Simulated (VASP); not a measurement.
# RbLuSe2 (R-3m) in VASP: further runs

Runs on RbLuSe2. Level: PBEsol. Tasks: electric field gradients.

Everything below comes from runs of VASP 6.6.1. Logs are shortened: lines on timing, memory, paths and dates and some standing lists are left out, and cuts for length are marked.

## Step 1: The cell of the first run

It takes space group R-3m (No. 166, trigonal). The conventional cell has a = 4.074 Å, b = 4.074 Å, c = 23.295 Å, α = 90.00°, β = 90.00°, γ = 120.00°. Rb (site symmetry -3m) has 6 Se at 3.34 Å and 6 Rb at 4.07 Å and 6 Lu at 4.54 Å within 4.6 Å. Within 3.7 Å of Lu (site symmetry -3m) lie 6 Se at 2.80 Å. Within 3.9 Å of Se (site symmetry 3m) lie 3 Lu at 2.80 Å and 3 Rb at 3.34 Å and 3 Se at 3.84 Å.

## Step 2: Electric field gradients, PBEsol (27.90 Å³/atom)

INCAR reads:

```
SYSTEM = RbLuSe2
ALGO = Normal
EDIFF = 1E-8
ENCUT = 520
GGA = PS
ISIF = 2
ISMEAR = -1
LASPH = .True.
LCHARG = .False.
LEFG = .True.
LREAL = .False.
LWAVE = .False.
NBANDS = 31
NELM = 100
PREC = Accurate
SIGMA = 0.03
```

KPOINTS reads:

```
k-points
0
Gamma
  7 7 7
  0 0 0
```

POSCAR reads:

```
RbLuSe2
1.0
    2.0367962313      1.1759448524      7.7649476348
   -2.0367962313      1.1759448524      7.7649476348
    0.0000000000     -2.3518897048      7.7649476348
Rb Lu Se
1 1 2
Direct
    0.0000000000      0.0000000000      0.0000000000
    0.5000000000      0.5000000000      0.5000000000
    0.2317900000      0.2317900000      0.2317900000
    0.7682100000      0.7682100000      0.7682100000
```

Potentials or basis: VASP PAW PBE potentials, release 64 (Rb_sv, Lu, Se).

Run with:

```sh
$ cat potpaw_PBE.64/Rb_sv/POTCAR potpaw_PBE.64/Lu/POTCAR potpaw_PBE.64/Se/POTCAR > POTCAR
$ mpirun -np 1 vasp_std > vasp.out
```

OUTCAR:

```text
SYSTEM = RbLuSe2
   EDIFF = 1E-8
   ENCUT = 520
   GGA = PS
   ISIF = 2
   ISMEAR = -1
   LASPH = .True.
   LREAL = .False.
   NELM = 100
   PREC = Accurate

 ion  position               nearest neighbor table
   1  0.000  0.000  0.000-   4 3.34   3 3.34   4 3.34   4 3.34   3 3.34   3 3.34   2 4.54   2 4.54
                             2 4.54   2 4.54   2 4.54   2 4.54
   2  0.500  0.500  0.500-   3 2.80   4 2.80   3 2.80   3 2.80   4 2.80   4 2.80   1 4.54   1 4.54
                             1 4.54   1 4.54   1 4.54   1 4.54
   3  0.232  0.232  0.232-   2 2.80   2 2.80   2 2.80   1 3.34   1 3.34   1 3.34
   4  0.768  0.768  0.768-   2 2.80   2 2.80   2 2.80   1 3.34   1 3.34   1 3.34

  LATTYP: Found a trigonal (rhomboedric) cell.
 ALAT       =     8.1133098643
 COS(alpha) =     0.8739540095

  Lattice vectors:

 A1 = (   2.0367962313,   1.1759448524,   7.7649476348)
 A2 = (  -2.0367962313,   1.1759448524,   7.7649476348)
 A3 = (   0.0000000000,  -2.3518897048,   7.7649476348)

Analysis of symmetry for initial positions (statically):
=====================================================================
 Subroutine PRICEL returns:
 Original cell was already a primitive cell.

 Routine SETGRP: Setting up the symmetry group for a
 trigonal (rhombohedral) supercell.

 Subroutine GETGRP returns: Found 12 space group operations
 (whereof 12 operations were pure point group operations)
 out of a pool of 12 trial point group operations.

The static configuration has the point symmetry D_3d.

Analysis of symmetry for dynamics (positions and initial velocities):
=====================================================================
 Subroutine PRICEL returns:
 Original cell was already a primitive cell.

 Routine SETGRP: Setting up the symmetry group for a
 trigonal (rhombohedral) supercell.

 Subroutine GETGRP returns: Found 12 space group operations
 (whereof 12 operations were pure point group operations)
 out of a pool of 12 trial point group operations.

The dynamic configuration has the point symmetry D_3d.

 Subroutine INISYM returns: Found 12 space group operations
 (whereof 12 operations are pure point group operations),
 and found     1 'primitive' translations

----------------------------------------------------------------------------------------

                                     Primitive cell

  volume of cell :     111.5898

  direct lattice vectors                    reciprocal lattice vectors
     2.036796231  1.175944852  7.764947635     0.245483565  0.141730002  0.042927956
    -2.036796231  1.175944852  7.764947635    -0.245483565  0.141730002  0.042927956
     0.000000000 -2.351889705  7.764947635     0.000000000 -0.283460005  0.042927956

  length of vectors
     8.113309864  8.113309864  8.113309864     0.286692141  0.286692141  0.286692141

  position of ions in fractional coordinates (direct lattice)
     0.000000000  0.000000000  0.000000000
     0.500000000  0.500000000  0.500000000
     0.231790000  0.231790000  0.231790000
     0.768210000  0.768210000  0.768210000

  ion indices of the primitive-cell ions
   primitive index   ion index
                 1           1
                 2           2
                 3           3
                 4           4

----------------------------------------------------------------------------------------

 KPOINTS: k-points

Automatic generation of k-mesh.
 Grid dimensions read from file:
 generate k-points for:    7    7    7

 Generating k-lattice:

  Cartesian coordinates                     Fractional coordinates (reciprocal lattice)
     0.035069081  0.020247143  0.006132565     0.142857143  0.000000000  0.000000000
[... 42 lines left out ...]
   number of dos      NEDOS =    301   number of ions     NIONS =      4
   total plane-waves  NPLWV = 216000
   dimension x,y,z NGX =    60 NGY =   60 NGZ =   60
   dimension x,y,z NGXF=   120 NGYF=  120 NGZF=  120
   ions per type =               1   1   2
   NGX,Y,Z   is equivalent  to a cutoff of  12.29, 12.29, 12.29 a.u.
   NGXF,Y,Z  is equivalent  to a cutoff of  24.59, 24.59, 24.59 a.u.
 SYSTEM =  RbLuSe2
   PREC   = accura    normal or accurate (medium, high low for compatibility)
   ISTART =      0    job   : 0-new  1-cont  2-samecut
   ICHARG =      2    charge: 1-file 2-atom 10-const
   ISPIN  =      1    spin polarized calculation?
   LNONCOLLINEAR =      F non collinear calculations
   LSORBIT =      F    spin-orbit coupling
   LASPH  =      T    aspherical Exc in radial PAW
   ENCUT  =  520.0 eV  38.22 Ry    6.18 a.u.  15.09 15.09 15.09*2*pi/ulx,y,z
   NELM   =    100;   NELMIN=  2; NELMDL= -5     # of ELM steps
   EDIFF  = 0.1E-07   stopping-criterion for ELM
   LREAL  =      F    real-space projection
   EDIFFG = 0.1E-06   stopping-criterion for IOM
   NSW    =      0    number of steps for IOM
   IBRION =     -1    ionic relax: 0-MD 1-quasi-New 2-CG
   NFREE  =      0    steps in history (QN), initial steepest desc. (CG)
   ISIF   =      2    stress and relaxation
   ISYM   =      2    0-nonsym 1-usesym 2-fastsym
   POTIM  = 0.5000    time-step for ionic-motion
   TEBEG  =    0.0;   TEEND  =   0.0 temperature during run
   PSTRESS=    0.0 pullay stress
   NELECT =      46.0000    total number of electrons
   NUPDOWN=      -1.0000    fix difference up-down
   EMIN   =  10.00;   EMAX   =-10.00  energy-range for DOS
   EFERMI =   0.00;   METHOD = LEGACY
   ISMEAR =    -1;   SIGMA  =   0.03  broadening in eV -4-tet -1-fermi 0-gaus
   EFERMI_NEDOS =   21; number of points for ismear=-14 and -15
   IALGO  =     38    algorithm
   IMIX   =      4    mixing-type and parameters
     AMIX     =   0.40;   BMIX     =  1.00
     AMIX_MAG =   1.60;   BMIX_MAG =  1.00
  volume/ion in A,a.u.               =      27.90       188.26
  Fermi-wavevector in a.u.,A,eV,Ry     =   1.218389  2.302422 20.197467  1.484472
  Thomas-Fermi vector in A             =   2.353677
   LORBIT       =      0    0 simple, 1 ext, 2 COOP (PROOUT), +10 PAW based schemes
   GGA     = PS    functional components
   LHFCALC =     F    Hartree Fock is set to
   AEXX    =    0.0000 exact exchange contribution
   IVDW    =     0    specifies the selected vdW correction
   LEPSILON=     F    determine dielectric tensor
   LRPA    =     F    only Hartree local field effects (RPA)
 non-spin polarized calculation
  energy-cutoff  :      520.00
  volume of cell :      111.59
 maximum number of plane-waves:      3031
   NGX = 31   NGY = 31   NGZ = 31

 number of electron      45.9999998 magnetization

 Free energy of the ion-electron system (eV)
  ---------------------------------------------------
  ext. energy  EPLUGINS =         0.00000000
  ---------------------------------------------------
  free energy    TOTEN  =       -20.39883745 eV

  energy without entropy =      -20.39883745  energy(sigma->0) =      -20.39883745

 E-fermi :   2.3942     XC(G=0):  -9.4282

 val. band max:        1.7892923441   @ k =   0.0000   0.0000   0.0000
 cond. band min:       3.5423666969   @ k =  -0.4286  -0.4286   0.1429
 fundamental gap:      1.7530743528
 Fermi energy:         2.3942090532

 k-point     1 :       0.0000    0.0000    0.0000
  band No.  band energies     occupation
      1     -53.6821      2.00000
      2     -24.4722      2.00000
      3     -24.4024      2.00000
      4     -24.3228      2.00000
      5     -24.3228      2.00000
      6     -10.5239      2.00000
[... 805 lines left out ...]
     30       7.4980      0.00000
     31       8.1789      0.00000

 [... further k-points ...]

------------------------ aborting loop because EDIFF is reached ----------------------------------------

  FORCE on cell =-STRESS in cart. coord.  units (eV):
  Direction    XX          YY          ZZ          XY          YZ          ZX
  --------------------------------------------------------------------------------------
  -------------------------------------------------------------------------------------
  Total        0.6870886      0.6870886      0.9037911      0.0000000      0.0000000      0.0000000
  in kB        9.8650430      9.8650430     12.9764032      0.0000000      0.0000000      0.0000000
  external PRESSURE =      10.9021631 kB  Pullay stress =       0.0000000 kB

 VOLUME and BASIS-vectors are now :
 -----------------------------------------------------------------------------
  energy-cutoff  :      520.00
  volume of cell :      111.59
      direct lattice vectors                 reciprocal lattice vectors
     2.036796231  1.175944852  7.764947635     0.245483565  0.141730002  0.042927956
    -2.036796231  1.175944852  7.764947635    -0.245483565  0.141730002  0.042927956
     0.000000000 -2.351889705  7.764947635     0.000000000 -0.283460005  0.042927956

 POSITION                                       TOTAL-FORCE (eV/Angst)
 -----------------------------------------------------------------------------------
      0.00000      0.00000      0.00000         0.000000     -0.000000     -0.000000
      0.00000      0.00000     11.64742        -0.000000     -0.000000      0.000000
      0.00000      0.00000      5.39951         0.000000      0.000000      0.053766
      0.00000      0.00000     17.89533         0.000000     -0.000000     -0.053766
 -----------------------------------------------------------------------------------
    total drift:                               -0.000000      0.000000     -0.000000

  FREE ENERGIE OF THE ION-ELECTRON SYSTEM (eV)
  ---------------------------------------------------
  free  energy   TOTEN  =       -20.3988374451 eV

  energy  without entropy=      -20.3988374451  energy(sigma->0) =      -20.39883745

 Electric field gradients (V/A^2)
---------------------------------------------------------------------
 ion       V_xx      V_yy      V_zz      V_xy      V_xz      V_yz
---------------------------------------------------------------------
   1      23.090    23.090   -46.180     0.000     0.000    -0.000
   2      -7.756    -7.756    15.513     0.000    -0.000    -0.000
   3       3.543     3.543    -7.087     0.000     0.000    -0.000
   4       3.543     3.543    -7.087    -0.000    -0.000    -0.000
---------------------------------------------------------------------

 Electric field gradients after diagonalization (V/A^2)
 (convention: |V_zz| > |V_xx| > |V_yy|)
----------------------------------------------------------------------
 ion       V_xx      V_yy      V_zz     asymmetry (V_yy - V_xx)/ V_zz
----------------------------------------------------------------------
   1      23.090    23.090   -46.180       0.000
   2      -7.756    -7.756    15.513       0.000
   3       3.543     3.543    -7.087       0.000
   4       3.543     3.543    -7.087       0.000
----------------------------------------------------------------------

           NMR quadrupolar parameters

 Cq : quadrupolar parameter    Cq=e*Q*V_zz/h
 eta: asymmetry parameters     (V_yy - V_xx)/ V_zz
 Q  : nuclear electric quadrupole moment in mb (millibarn)
----------------------------------------------------------------------
 ion       Cq(MHz)       eta       Q (mb)
----------------------------------------------------------------------
   1      -0.112       0.000       1.000
   2       0.038       0.000       1.000
   3      -0.017       0.000       1.000
   4      -0.017       0.000       1.000
----------------------------------------------------------------------
```

Run time: 19 min. Hardware: 1 thread of Intel Xeon 8259CL, shared host; peak memory 0.63 GiB.

What came out:

| Item | Value |
| --- | --- |
| Free energy | -20.3988 eV |
| Pressure | 1.1 GPa |
| Largest force | 0.054 eV/Å |
| Band gap on the k mesh | 1.75 eV (least direct gap 2.62 eV) |
| Largest electric field gradient by atom | Rb -46.2; Lu +15.5; Se -7.1 V/Å² |

Forces on the atoms (eV/Å):
```
Rb   0.000  0.000  0.000
Lu   0.000  0.000  0.000
Se   0.000  0.000  0.054
Se   0.000  0.000 -0.054
```

Levels at points of the mesh, in eV from the valence-band top:
```
           k point  band 19  band 20  band 21  band 22  band 23  band 24  band 25  band 26  band 27  band 28
(0.00, 0.00, 0.00)    -1.79    -1.79    -0.37     0.00     0.00     2.62     3.02     3.14     3.14     4.82
```

Electric field gradients, principal values (V/Å²):
| atom | least | middle | greatest (by size) |
| --- | --- | --- | --- |
| 1 Rb | 23.090 | 23.090 | -46.180 |
| 2 Lu | -7.756 | -7.756 | 15.513 |
| 3 Se | 3.543 | 3.543 | -7.087 |
| 4 Se | 3.543 | 3.543 | -7.087 |

Caveat: without QUAD_EFG the Cq values of the log hold for a quadrupole moment of 1 mb, not for the nuclei; the PAW data sets were made with another functional, which shifts forces and pressure a little; spin-orbit coupling is left out, which moves the levels of the heavy elements. A k mesh can miss the band edges.

## Step 3: Electric field gradients, PBEsol (28.77 Å³/atom)

This run uses another cell than the first one, of 28.77 Å³/atom.

INCAR reads:

```
  PREC = Accurate
  ENCUT = 520
  EDIFF = 1E-8
  ISMEAR = -1
  SIGMA = 0.03
  LREAL = F
  LASPH = T
  NELM = 100
  ALGO = Normal
  ISIF = 2
  LWAVE = F
  LCHARG = F
  GGA = PS
  LEFG = T
  NBANDS = 31
```

KPOINTS reads:

```
regular mesh
0
Gamma
  7 7 7
```

POSCAR reads:

```
RbLuSe2
1.0
    2.0577956110      1.1880688499      7.8450042850
   -2.0577956110      1.1880688499      7.8450042850
    0.0000000000     -2.3761376998      7.8450042850
Rb Lu Se
1 1 2
Direct
    0.0000000000      0.0000000000      0.0000000000
    0.5000000000      0.5000000000      0.5000000000
    0.2317900000      0.2317900000      0.2317900000
    0.7682100000      0.7682100000      0.7682100000
```

Potentials or basis: VASP PAW PBE potentials, release 64 (Rb_sv, Lu, Se).

Run with:

```sh
$ cat potpaw_PBE.64/Rb_sv/POTCAR potpaw_PBE.64/Lu/POTCAR potpaw_PBE.64/Se/POTCAR > POTCAR
$ mpirun -np 1 vasp_std > vasp.out
```

OUTCAR:

```text
PREC = Accurate
   ENCUT = 520
   EDIFF = 1E-8
   ISMEAR = -1
   LREAL = F
   LASPH = T
   NELM = 100
   ISIF = 2
   GGA = PS

 ion  position               nearest neighbor table
   1  0.000  0.000  0.000-   4 3.37   3 3.37   4 3.37   4 3.37   3 3.37   3 3.37   2 4.59   2 4.59
                             2 4.59   2 4.59   2 4.59   2 4.59
   2  0.500  0.500  0.500-   3 2.83   4 2.83   3 2.83   3 2.83   4 2.83   4 2.83   1 4.59   1 4.59
                             1 4.59   1 4.59   1 4.59   1 4.59
   3  0.232  0.232  0.232-   2 2.83   2 2.83   2 2.83   1 3.37   1 3.37   1 3.37
   4  0.768  0.768  0.768-   2 2.83   2 2.83   2 2.83   1 3.37   1 3.37   1 3.37

  LATTYP: Found a trigonal (rhomboedric) cell.
 ALAT       =     8.1969581309
 COS(alpha) =     0.8739540095

  Lattice vectors:

 A1 = (   2.0577956110,   1.1880688499,   7.8450042850)
 A2 = (  -2.0577956110,   1.1880688499,   7.8450042850)
 A3 = (   0.0000000000,  -2.3761376998,   7.8450042850)

Analysis of symmetry for initial positions (statically):
[... 1024 lines left out ...]
      0.00000      0.00000     11.76751         0.000000     -0.000000      0.000000
      0.00000      0.00000      5.45518         0.000000     -0.000000     -0.097999
      0.00000      0.00000     18.07983         0.000000      0.000000      0.097999
 -----------------------------------------------------------------------------------
    total drift:                               -0.000000      0.000000     -0.000000

  FREE ENERGIE OF THE ION-ELECTRON SYSTEM (eV)
  ---------------------------------------------------
  free  energy   TOTEN  =       -20.4056368887 eV

  energy  without entropy=      -20.4056368887  energy(sigma->0) =      -20.40563689

 Electric field gradients (V/A^2)
---------------------------------------------------------------------
 ion       V_xx      V_yy      V_zz      V_xy      V_xz      V_yz
---------------------------------------------------------------------
   1      22.365    22.365   -44.730     0.000     0.000    -0.000
   2      -8.609    -8.609    17.218    -0.000    -0.000    -0.000
   3       3.731     3.731    -7.463    -0.000    -0.000    -0.000
   4       3.731     3.731    -7.463     0.000     0.000    -0.000
---------------------------------------------------------------------

 Electric field gradients after diagonalization (V/A^2)
 (convention: |V_zz| > |V_xx| > |V_yy|)
----------------------------------------------------------------------
 ion       V_xx      V_yy      V_zz     asymmetry (V_yy - V_xx)/ V_zz
----------------------------------------------------------------------
   1      22.365    22.365   -44.730       0.000
   2      -8.609    -8.609    17.218       0.000
   3       3.731     3.731    -7.463       0.000
   4       3.731     3.731    -7.463       0.000
----------------------------------------------------------------------

           NMR quadrupolar parameters

 Cq : quadrupolar parameter    Cq=e*Q*V_zz/h
 eta: asymmetry parameters     (V_yy - V_xx)/ V_zz
 Q  : nuclear electric quadrupole moment in mb (millibarn)
----------------------------------------------------------------------
 ion       Cq(MHz)       eta       Q (mb)
----------------------------------------------------------------------
   1      -0.108       0.000       1.000
   2       0.042       0.000       1.000
   3      -0.018       0.000       1.000
   4      -0.018       0.000       1.000
----------------------------------------------------------------------
```

OSZICAR:

```text
N       E                     dE             d eps       ncg     rms          rms(c)
DAV:   1     0.322625287865E+03    0.32263E+03   -0.19321E+04  3964   0.375E+03
DAV:   2     0.202243638336E+02   -0.30240E+03   -0.28529E+03  3417   0.614E+02
DAV:   3    -0.182176549174E+02   -0.38442E+02   -0.37796E+02  3537   0.117E+02
[... 10 lines left out ...]
DAV:  14    -0.204056368019E+02   -0.78762E-09   -0.16716E-06  3948   0.111E-02    0.258E-03
DAV:  15    -0.204056369662E+02   -0.16429E-06   -0.80082E-07  3573   0.699E-03    0.108E-03
DAV:  16    -0.204056368535E+02    0.11269E-06   -0.21865E-07  3664   0.511E-03    0.338E-04
DAV:  17    -0.204056368667E+02   -0.13180E-07   -0.47782E-08  3664   0.144E-03    0.356E-04
DAV:  18    -0.204056368877E+02   -0.21078E-07   -0.73556E-09  2064   0.115E-03    0.875E-05
DAV:  19    -0.204056368887E+02   -0.10041E-08   -0.45060E-09  1910   0.384E-04
   1 F= -.20405637E+02 E0= -.20405637E+02  d E =-.408644E-12
```

stdout:

```text
POSCAR found type information on POSCAR RbLuSe
 POSCAR found :  3 types and       4 ions
 scaLAPACK will be used
 -----------------------------------------------------------------------------
|                                                                             |
|                                                                             |
|     You enforced a specific xc type in the INCAR file but a different       |
|     I HOPE YOU KNOW WHAT YOU ARE DOING!                                     |
|                                                                             |
 -----------------------------------------------------------------------------

 LDA part: xc-table for (Slater+PW92), standard interpolation
 POSCAR, INCAR and KPOINTS ok, starting setup
 FFT: planning ... GRIDC
 FFT: planning ... GRID_SOFT
 FFT: planning ... GRID
 WAVECAR not read
 entering main loop
ion   1

ion   2

ion   3

ion   4
```

Wall time 26 min (1 thread of Intel Xeon 8259CL, shared host); peak memory 0.68 GiB.

Results:

```yaml
Free_energy: -20.4056 eV
Pressure: -0.5 GPa
Largest_force: 0.098 eV/Å
Band_gap_on_the_k_mesh: 1.83 eV (least direct gap 2.56 eV)
Largest_electric_field_gradient_by_atom: Rb -44.7; Lu +17.2; Se -7.5 V/Å²
```

Forces on the atoms (eV/Å):
```
Rb   0.000  0.000  0.000
Lu   0.000  0.000  0.000
Se   0.000  0.000 -0.098
Se   0.000  0.000  0.098
```

Stress tensor (GPa, compression positive):
```
-0.55  0.00  0.00
 0.00 -0.55  0.00
 0.00  0.00 -0.32
```

Levels at points of the mesh, in eV from the valence-band top:
```tsv
k point	band 21	band 22	band 23	band 24	band 25	band 26
(0.00, 0.00, 0.00)	-0.36	0.00	0.00	2.56	2.99	3.16
```

Electric field gradients, principal values (V/Å²):
```tsv
atom	least	middle	greatest (by size)
1 Rb	22.365	22.365	-44.730
2 Lu	-8.609	-8.609	17.218
3 Se	3.731	3.731	-7.463
4 Se	3.731	3.731	-7.463
```

Caveat: without QUAD_EFG the Cq values of the log hold for a quadrupole moment of 1 mb, not for the nuclei; the PAW data sets were made with another functional, which shifts forces and pressure a little; spin-orbit coupling is left out, which moves the levels of the heavy elements. A k mesh can miss the band edges.

(Part 1 of 2 ends here.)
